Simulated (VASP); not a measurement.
# K2NiO2 (I4/mmm) in VASP: a series of runs

The runs below take K2NiO2 through single point, with PBEsol+U.

All numbers are computed with VASP 6.6.1; they aren't measurements. Logs are shortened: lines on timing, memory, paths and dates and some standing lists are left out, and cuts for length are marked.

## 1. The cell of the first run

The structure is tetragonal, space group I4/mmm (No. 139). The conventional cell has a = 3.953 Å, b = 3.953 Å, c = 12.838 Å, α = 90.00°, β = 90.00°, γ = 90.00°. K (site symmetry 4mm) has 5 O at 2.71 to 2.81 Å and 4 Ni at 3.45 Å and 4 K at 3.67 Å within 3.7 Å. Ni (site symmetry 4/mmm) has 2 O at 1.69 Å within 2.2 Å. O (site symmetry 4mm) has 1 Ni at 1.69 Å within 2.2 Å.

## 2. Single point, PBEsol+U, collinear spin, ferromagnetic start

INCAR reads:

```
SYSTEM = K2NiO2
PREC     = Accurate       ! precision mode
ENCUT    = 520            ! plane-wave cutoff, eV
EDIFF    = 1E-6           ! SCF threshold, eV
ISMEAR   = 0              ! smearing method
SIGMA    = 0.05           ! smearing width, eV
LREAL    = .FALSE.        ! projectors in reciprocal space
LASPH    = .TRUE.         ! aspherical terms in the spheres
NELM     = 150            ! most SCF steps
ALGO     = Normal         ! electronic algorithm
ISIF     = 2              ! what is computed and relaxed
LWAVE    = .FALSE.        ! write WAVECAR
LCHARG   = .FALSE.        ! write CHGCAR
ISPIN    = 2              ! spin polarisation
MAGMOM   = 0 0 2 0 0      ! initial moments
LORBIT   = 11             ! projections on sites
LMAXMIX  = 4              ! l up to which the mixer works
LDAU     = .TRUE.         ! DFT+U
LDAUTYPE = 2            
LDAUL    = -1 2 -1        ! shell
LDAUU    = 0 4 0          ! U, eV
LDAUJ    = 0 0 0        
LDAUPRINT= 1            
GGA      = PS             ! functional
NBANDS   = 32             ! bands
```

KPOINTS reads:

```
Automatic mesh
0
G
  7 7 7
  0 0 0
```

POSCAR reads:

```
K2NiO2
1.0
   -1.9763999300      1.9763999300      6.4191997600
    1.9763999300     -1.9763999300      6.4191997600
    1.9763999300      1.9763999300     -6.4191997600
K Ni O
2 1 2
Direct
    0.6574000000      0.6574000000      0.0000000000
    0.3426000000      0.3426000000      0.0000000000
    0.0000000000      0.0000000000      0.0000000000
    0.8686000000      0.8686000000      0.0000000000
    0.1314000000      0.1314000000      0.0000000000
```

Potentials or basis: VASP PAW PBE potentials, release 64 (K_sv, Ni, O).

The run is started by

```
$ cat potpaw_PBE.64/K_sv/POTCAR potpaw_PBE.64/Ni/POTCAR potpaw_PBE.64/O/POTCAR > POTCAR
$ mpirun -np 1 vasp_std > vasp.out
```

OUTCAR:

```text
SYSTEM = K2NiO2
   PREC = Accurate
   ENCUT = 520
   EDIFF = 1E-6
   ISMEAR = 0
   LREAL = .FALSE.
   LASPH = .TRUE.
   NELM = 150
   ISIF = 2
   ISPIN = 2
   LORBIT = 11
   GGA = PS

 ion  position               nearest neighbor table
   1  0.657  0.657  0.000-   4 2.71   5 2.81   5 2.81   5 2.81   5 2.81   2 3.67   2 3.67   2 3.67
                             2 3.67
   2  0.343  0.343  0.000-   5 2.71   4 2.81   4 2.81   4 2.81   4 2.81   1 3.67   1 3.67   1 3.67
                             1 3.67
   3  0.000  0.000  0.000-   4 1.69   5 1.69
   4  0.869  0.869  0.000-   3 1.69   1 2.71   2 2.81   2 2.81   2 2.81   2 2.81
   5  0.131  0.131  0.000-   3 1.69   2 2.71   1 2.81   1 2.81   1 2.81   1 2.81

  LATTYP: Found a body centered tetragonal cell.
 ALAT       =     3.9527998600
 C/A-ratio  =     3.2479255148

  Lattice vectors:

 A1 = (  -1.9763999300,   1.9763999300,   6.4191997600)
 A2 = (   1.9763999300,  -1.9763999300,   6.4191997600)
 A3 = (   1.9763999300,   1.9763999300,  -6.4191997600)

Analysis of symmetry for initial positions (statically):
=====================================================================
 Subroutine PRICEL returns:
 Original cell was already a primitive cell.

 Routine SETGRP: Setting up the symmetry group for a
 body centered tetragonal supercell.

 Subroutine GETGRP returns: Found 16 space group operations
 (whereof 16 operations were pure point group operations)
 out of a pool of 16 trial point group operations.

The static configuration has the point symmetry D_4h.

Analysis of symmetry for dynamics (positions and initial velocities):
=====================================================================
 Subroutine PRICEL returns:
 Original cell was already a primitive cell.

 Routine SETGRP: Setting up the symmetry group for a
 body centered tetragonal supercell.

 Subroutine GETGRP returns: Found 16 space group operations
 (whereof 16 operations were pure point group operations)
 out of a pool of 16 trial point group operations.

The dynamic configuration has the point symmetry D_4h.

Analysis of structural, dynamic, and magnetic symmetry:
=====================================================================
 Subroutine PRICEL returns:
 Original cell was already a primitive cell.

 Routine SETGRP: Setting up the symmetry group for a
 body centered tetragonal supercell.

 Subroutine GETGRP returns: Found 16 space group operations
 (whereof 16 operations were pure point group operations)
 out of a pool of 16 trial point group operations.

The overall configuration has the point symmetry D_4h.

 Subroutine INISYM returns: Found 16 space group operations
 (whereof 16 operations are pure point group operations),
 and found     1 'primitive' translations

----------------------------------------------------------------------------------------

                                     Primitive cell

  volume of cell :     100.2976

  direct lattice vectors                    reciprocal lattice vectors
    -1.976399930  1.976399930  6.419199760     0.000000000  0.252985235  0.077891329
     1.976399930 -1.976399930  6.419199760     0.252985235  0.000000000  0.077891329
     1.976399930  1.976399930 -6.419199760     0.252985235  0.252985235  0.000000000

  length of vectors
     7.001316942  7.001316942  7.001316942     0.264704719  0.264704719  0.357775150

  position of ions in fractional coordinates (direct lattice)
     0.657400000  0.657400000  0.000000000
     0.342600000  0.342600000  0.000000000
     0.000000000  0.000000000  0.000000000
     0.868600000  0.868600000  0.000000000
     0.131400000  0.131400000  0.000000000

  ion indices of the primitive-cell ions
   primitive index   ion index
                 1           1
                 2           2
                 3           3
                 4           4
                 5           5

[... 29 lines left out ...]
  0.142857 -0.000000  0.000000      8.000000
  0.285714 -0.000000  0.000000      8.000000
  0.428571  0.000000 -0.000000      8.000000
  0.142857  0.142857  0.000000      8.000000
  0.285714  0.142857  0.000000     16.000000
[... 16 lines left out ...]
 -0.142857  0.285714  0.142857      8.000000
 -0.428571  0.428571  0.142857      8.000000
 [... further k-points ...]
   k-points           NKPTS =     40   k-points in BZ     NKDIM =     40   number of bands    NBANDS=     32
   number of dos      NEDOS =    301   number of ions     NIONS =      5
   total plane-waves  NPLWV = 157464
   dimension x,y,z NGX =    54 NGY =   54 NGZ =   54
   dimension x,y,z NGXF=   108 NGYF=  108 NGZF=  108
   ions per type =               2   1   2
   NGX,Y,Z   is equivalent  to a cutoff of  12.82, 12.82, 12.82 a.u.
   NGXF,Y,Z  is equivalent  to a cutoff of  25.64, 25.64, 25.64 a.u.
 SYSTEM =  K2NiO2
   PREC   = accura    normal or accurate (medium, high low for compatibility)
   ISTART =      0    job   : 0-new  1-cont  2-samecut
   ICHARG =      2    charge: 1-file 2-atom 10-const
   ISPIN  =      2    spin polarized calculation?
   LNONCOLLINEAR =      F non collinear calculations
   LSORBIT =      F    spin-orbit coupling
   LASPH  =      T    aspherical Exc in radial PAW
   ENCUT  =  520.0 eV  38.22 Ry    6.18 a.u.  13.02 13.02 13.02*2*pi/ulx,y,z
   NELM   =    150;   NELMIN=  2; NELMDL= -5     # of ELM steps
   EDIFF  = 0.1E-05   stopping-criterion for ELM
   LREAL  =      F    real-space projection
[... 7 lines left out ...]
   TEBEG  =    0.0;   TEEND  =   0.0 temperature during run
   PSTRESS=    0.0 pullay stress
   NELECT =      40.0000    total number of electrons
   NUPDOWN=      -1.0000    fix difference up-down
   EMIN   =  10.00;   EMAX   =-10.00  energy-range for DOS
   EFERMI =   0.00;   METHOD = LEGACY
   ISMEAR =     0;   SIGMA  =   0.05  broadening in eV -4-tet -1-fermi 0-gaus
   EFERMI_NEDOS =   21; number of points for ismear=-14 and -15
   IALGO  =     38    algorithm
   IMIX   =      4    mixing-type and parameters
     AMIX     =   0.40;   BMIX     =  1.00
     AMIX_MAG =   1.60;   BMIX_MAG =  1.00
  volume/ion in A,a.u.               =      20.06       135.37
  Fermi-wavevector in a.u.,A,eV,Ry     =   1.205030  2.277177 19.756994  1.452098
  Thomas-Fermi vector in A             =   2.340738
   LORBIT       =     11    0 simple, 1 ext, 2 COOP (PROOUT), +10 PAW based schemes
 LDA+U is selected, type is set to LDAUTYPE =  2
   angular momentum for each species LDAUL =    -1    2   -1
   U (eV)           for each species LDAUU =   0.0  4.0  0.0
   J (eV)           for each species LDAUJ =   0.0  0.0  0.0
   GGA     = PS    functional components
   LHFCALC =     F    Hartree Fock is set to
   AEXX    =    0.0000 exact exchange contribution
   IVDW    =     0    specifies the selected vdW correction
   LEPSILON=     F    determine dielectric tensor
   LRPA    =     F    only Hartree local field effects (RPA)
 spin polarized calculation
 Gauss-broadening in eV      SIGMA  =   0.05
  energy-cutoff  :      520.00
  volume of cell :      100.30
 maximum number of plane-waves:      2751
 NGX is ok and might be reduce to    54
   NGX = 27   NGY = 27   NGZ = 27

atom =   3  type =  2  l = 2

 onsite density matrix

spin component  1

  0.9566 -0.0000  0.0000 -0.0000  0.0000
 -0.0000  1.0064  0.0000  0.0000 -0.0000
  0.0000  0.0000  0.9391 -0.0000  0.0000
 -0.0000  0.0000 -0.0000  1.0064 -0.0000
  0.0000 -0.0000  0.0000 -0.0000  0.9575

spin component  2

  0.9501  0.0000  0.0000  0.0000  0.0000
  0.0000  0.3284 -0.0000  0.0000  0.0000
  0.0000 -0.0000  0.9009  0.0000 -0.0000
  0.0000  0.0000  0.0000  0.3284 -0.0000
  0.0000  0.0000 -0.0000 -0.0000  0.9514

 occupancies and eigenvectors

  o =  0.3284  v =  0.0000  0.0000  0.0000  0.0000  0.0000  0.0000  0.0711  0.0000 -0.9975  0.0000      0.0000  0.0000  0.0000  0.0000  0.0000  0.0000  0.0000  0.0000  0.0000  0.0000
  o =  0.3284  v =  0.0000  0.0000  0.0000  0.0000  0.0000  0.0000  0.9975  0.0000  0.0711  0.0000      0.0000  0.0000  0.0000  0.0000  0.0000  0.0000  0.0000  0.0000  0.0000  0.0000
  o =  0.9009  v =  0.0000  0.0000  0.0000  0.0000  0.0000  0.0000  0.0000 -1.0000 -0.0000 -0.0000      0.0000  0.0000  0.0000  0.0000  0.0000  0.0000  0.0000  0.0000  0.0000  0.0000
  o =  0.9391  v =  0.0000 -0.0000  1.0000 -0.0000 -0.0000  0.0000  0.0000  0.0000  0.0000  0.0000      0.0000  0.0000  0.0000  0.0000  0.0000  0.0000  0.0000  0.0000  0.0000  0.0000
  o =  0.9501  v =  0.0000  0.0000  0.0000  0.0000  0.0000  1.0000  0.0000  0.0000  0.0000  0.0000      0.0000  0.0000  0.0000  0.0000  0.0000  0.0000  0.0000  0.0000  0.0000  0.0000
  o =  0.9514  v =  0.0000  0.0000  0.0000  0.0000  0.0000  0.0000  0.0000  0.0000 -0.0000 -1.0000      0.0000  0.0000  0.0000  0.0000  0.0000  0.0000  0.0000  0.0000  0.0000  0.0000
  o =  0.9566  v =  1.0000  0.0000  0.0000  0.0000  0.0000  0.0000  0.0000  0.0000  0.0000  0.0000      0.0000  0.0000  0.0000  0.0000  0.0000  0.0000  0.0000  0.0000  0.0000  0.0000
  o =  0.9575  v =  0.0000  0.0000  0.0000  0.0000  1.0000  0.0000  0.0000  0.0000  0.0000  0.0000      0.0000  0.0000  0.0000  0.0000  0.0000  0.0000  0.0000  0.0000  0.0000  0.0000
  o =  1.0064  v =  0.0000 -1.0000 -0.0000 -0.0043  0.0000  0.0000  0.0000  0.0000  0.0000  0.0000      0.0000  0.0000  0.0000  0.0000  0.0000  0.0000  0.0000  0.0000  0.0000  0.0000
  o =  1.0064  v =  0.0000  0.0043 -0.0000 -1.0000  0.0000  0.0000  0.0000  0.0000  0.0000  0.0000      0.0000  0.0000  0.0000  0.0000  0.0000  0.0000  0.0000  0.0000  0.0000  0.0000

 number of electron      39.9999998 magnetization       2.0000000

 Free energy of the ion-electron system (eV)
  ---------------------------------------------------
  ext. energy  EPLUGINS =         0.00000000
  ---------------------------------------------------
  free energy    TOTEN  =       -22.74829820 eV

  energy without entropy =      -22.74829820  energy(sigma->0) =      -22.74829820

 E-fermi :   0.2523     XC(G=0):  -8.7635

 val. band max:       -0.0236955238   @ k =   0.4286   0.4286  -0.0000
 cond. band min:       1.9635489257   @ k =  -0.1429   0.2857   0.1429
 fundamental gap:      1.9872444495
 Fermi energy:         0.2523045328

 spin component 1

 k-point     1 :       0.0000    0.0000    0.0000
  band No.  band energies     occupation
      1     -28.3819      1.00000
      2     -28.3082      1.00000
      3     -16.7403      1.00000
      4     -16.0921      1.00000
      5     -12.2069      1.00000
      6     -11.9183      1.00000
[... 1673 lines left out ...]
     31      10.7390      0.00000
     32      10.8705      0.00000

 [... further k-points ...]
[... 5 lines left out ...]
  --------------------------------------------------------------------------------------
  -------------------------------------------------------------------------------------
  Total       -0.6711330     -0.6711330     -1.7595293      0.0000000     -0.0000000      0.0000000
  in kB      -10.7208358    -10.7208358    -28.1071329      0.0000000     -0.0000000      0.0000000
  external PRESSURE =     -16.5162682 kB  Pullay stress =       0.0000000 kB

 VOLUME and BASIS-vectors are now :
 -----------------------------------------------------------------------------
  energy-cutoff  :      520.00
  volume of cell :      100.30
      direct lattice vectors                 reciprocal lattice vectors
    -1.976399930  1.976399930  6.419199760     0.000000000  0.252985235  0.077891329
     1.976399930 -1.976399930  6.419199760     0.252985235  0.000000000  0.077891329
     1.976399930  1.976399930 -6.419199760     0.252985235  0.252985235  0.000000000

 POSITION                                       TOTAL-FORCE (eV/Angst)
 -----------------------------------------------------------------------------------
      0.00000      0.00000      8.43996         0.000000      0.000000     -0.065426
      0.00000      0.00000      4.39844        -0.000000     -0.000000      0.065426
      0.00000      0.00000      0.00000         0.000000      0.000000      0.000000
      0.00000      0.00000     11.15143         0.000000      0.000000      0.313270
      0.00000      0.00000      1.68697        -0.000000     -0.000000     -0.313270
 -----------------------------------------------------------------------------------
    total drift:                               -0.000000     -0.000000      0.000000

  FREE ENERGIE OF THE ION-ELECTRON SYSTEM (eV)
  ---------------------------------------------------
  free  energy   TOTEN  =       -22.7482982016 eV

  energy  without entropy=      -22.7482982016  energy(sigma->0) =      -22.74829820

 total charge

# of ion       s       p       d       tot
------------------------------------------
    1        1.959   5.571   0.035   7.565
    2        1.959   5.571   0.035   7.565
    3        0.623   0.631   8.292   9.546
    4        1.560   3.378   0.000   4.939
    5        1.560   3.378   0.000   4.939
--------------------------------------------------
tot          7.662  18.529   8.363  34.553

 magnetization (x)

# of ion       s       p       d       tot
------------------------------------------
    1        0.000   0.001   0.001   0.002
    2        0.000   0.001   0.001   0.002
    3       -0.006  -0.009   1.407   1.392
    4        0.003   0.255   0.000   0.258
    5        0.003   0.255   0.000   0.258
--------------------------------------------------
tot          0.000   0.503   1.409   1.913
```

Run time: 23 min. Hardware: 1 thread of Intel Xeon 8259CL, shared host; peak memory 0.64 GiB.

Results:

* Free energy: -22.7483 eV
* Pressure: -1.7 GPa
* Largest force: 0.313 eV/Å
* Band gap on the k mesh: 1.99 eV (least direct gap 2.08 eV)
* Net moment: 2.00 μB per cell
* Site moments: K +0.00; Ni +1.39; O +0.26 μB
* Valence electrons inside the program's atomic spheres: K 7.57; Ni 9.55; O 4.94

Forces on the atoms (eV/Å):
```
K    0.000  0.000 -0.065
K    0.000  0.000  0.065
Ni   0.000  0.000  0.000
O    0.000  0.000  0.313
O    0.000  0.000 -0.313
```

Eigenvalues of the final occupation matrices:
```csv
site,spin,trace,eigenvalues
site 3 d,1,4.87,0.94 0.96 0.96 1.01 1.01
site 3 d,2,3.46,0.33 0.33 0.90 0.95 0.95
```

Caveat: the PAW data sets were made with another functional, which shifts forces and pressure a little; a cell with one magnetic atom can't hold antiferromagnetic order, which such compounds often take. A k mesh can miss the band edges.

## 3. Single point, PBEsol+U, collinear spin, ferromagnetic start

INCAR reads:

```
SYSTEM = K2NiO2
PREC = Accurate
ENCUT = 520
EDIFF = 1E-6
ISMEAR = 0
SIGMA = 0.05
LREAL = .False.
LASPH = .True.
NELM = 150
ALGO = Normal
ISIF = 2
LWAVE = .False.
LCHARG = .False.
ISPIN = 2
MAGMOM = 0 0 1.41 0.28 0.28
LORBIT = 11
LMAXMIX = 4
LDAU = .True.
LDAUTYPE = 2
LDAUL = -1 2 -1
LDAUU = 0 4 0
LDAUJ = 0 0 0
LDAUPRINT = 1
GGA = PS
NBANDS = 32
```

KPOINTS reads:

```
regular mesh
0
Gamma
  7 7 7
  0 0 0
```

POSCAR is that of step 2.

Potentials or basis: VASP PAW PBE potentials, release 64 (K_sv, Ni, O).

The run is started by

```
$ cat potpaw_PBE.64/K_sv/POTCAR potpaw_PBE.64/Ni/POTCAR potpaw_PBE.64/O/POTCAR > POTCAR
$ mpirun -np 1 vasp_std > vasp.out
```

It took 32 min on 1 thread of Intel Xeon 8259CL, shared host; peak memory 0.63 GiB.

It converged, with:

```yaml
Free_energy: -22.7483 eV
Pressure: -1.6 GPa
Largest_force: 0.313 eV/Å
Band_gap_on_the_k_mesh: 1.99 eV (least direct gap 2.08 eV)
Net_moment: 2.00 μB per cell
Site_moments: K +0.00; Ni +1.39; O +0.26 μB
Valence_electrons_inside_the_program's_atomic_spheres: K 7.57; Ni 9.55; O 4.94
```

Forces on the atoms (eV/Å):
```
K    0.000  0.000 -0.065
K    0.000  0.000  0.065
Ni   0.000  0.000  0.000
O    0.000  0.000  0.313
O    0.000  0.000 -0.313
```

Stress tensor (GPa, compression positive):
```
-1.06  0.00  0.00
 0.00 -1.06  0.00
 0.00  0.00 -2.80
```

Levels at points of the mesh, in eV from the valence-band top:
Spin up:
```tsv
k point	band 18	band 19	band 20	band 21	band 22	band 23	band 24	band 25
(0.00, 0.00, 0.00)	-1.33	-1.33	-0.17	-0.17	2.95	5.92	6.63	7.00
```
Spin down:
| k point | band 15 | band 16 | band 17 | band 18 | band 19 | band 20 | band 21 | band 22 | band 23 | band 24 |
| --- | --- | --- | --- | --- | --- | --- | --- | --- | --- | --- |
| (0.00, 0.00, 0.00) | -1.57 | -1.43 | -1.25 | -0.79 | -0.79 | 2.26 | 2.26 | 3.25 | 5.97 | 6.75 |

Eigenvalues of the final occupation matrices:
```tsv
site	spin	trace	eigenvalues
site 3 d	1	4.87	0.94 0.96 0.96 1.01 1.01
site 3 d	2	3.46	0.33 0.33 0.90 0.95 0.95
```

Caveat: the PAW data sets were made with another functional, which shifts forces and pressure a little; a cell with one magnetic atom can't hold antiferromagnetic order, which such compounds often take. The state reached can hang on the start; a lower one may exist.
